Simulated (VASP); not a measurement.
Wanted: the native input for a VASP 6.6.1 run.

* Task: relaxation of the atoms
* Functional: revPBE
* Potentials or basis: VASP PAW PBE potentials, release 64 (Pt, Au)
* Cutoff: 520 eV
* k mesh: 8 × 8 × 1
* Occupations: fermi-dirac, width 0.05 eV
* Spin: no spin polarisation
* Dipole correction: yes
* Atoms held fixed (from 0): [0, 3, 1]
* Further INCAR settings: ALGO = Normal; EDIFF = 1e-06; IBRION = 2; EDIFFG = -0.02; NSW = 40

The structure of PtAu lies in POSCAR:

```
PtAu
1.0
    2.8192956260      0.0000000000      0.0000000000
   -1.4096478130      2.4415816329      0.0000000000
    0.0000000000      0.0000000000     26.8835143118
Pt Au
3 3
Selective dynamics
Direct
    0.3333333333      0.6666666667      0.2789813829  F F F
    0.0000000000      0.0000000000      0.4557962766  F F F
    0.6666666667      0.3333333333      0.6326111703  T T T
    0.6666666667      0.3333333333      0.3673888297  F F F
    0.3333333333      0.6666666667      0.5442037234  T T T
    0.0000000000      0.0000000000      0.7210186171  T T T
```

These files were run (other wordings do the same):

INCAR

```
SYSTEM = PtAu
  PREC = Accurate
  ENCUT = 520
  EDIFF = 1E-6
  ISMEAR = -1
  SIGMA = 0.05
  LREAL = .False.
  LASPH = .True.
  NELM = 60
  ALGO = Normal
  ISIF = 2
  LWAVE = .False.
  LCHARG = .False.
  LDIPOL = .True.
  IDIPOL = 3
  DIPOL = 0.5 0.5 0.500
  GGA = RE
  IBRION = 2
  NSW = 40
  EDIFFG = -0.02
```

KPOINTS

```
regular mesh
0
Gamma
  8 8 1
  0 0 0
```

Potentials or basis: VASP PAW PBE potentials, release 64 (Pt, Au).

The run is started by

```console
$ cat potpaw_PBE.64/Pt/POTCAR potpaw_PBE.64/Au/POTCAR > POTCAR
$ mpirun -np 1 vasp_std > vasp.out
```

It gave:

```json
{
 "Energy gained by relaxing": "5.2 meV/atom",
 "Ionic steps": "9",
 "Band gap on the k mesh": "none (metal or under the smearing width)"
}
```

Run time: 14 min on 1 thread of Intel(R) Xeon(R) Platinum 8488C (Sapphire Rapids), with other jobs on the host, peak memory 0.35 GiB.
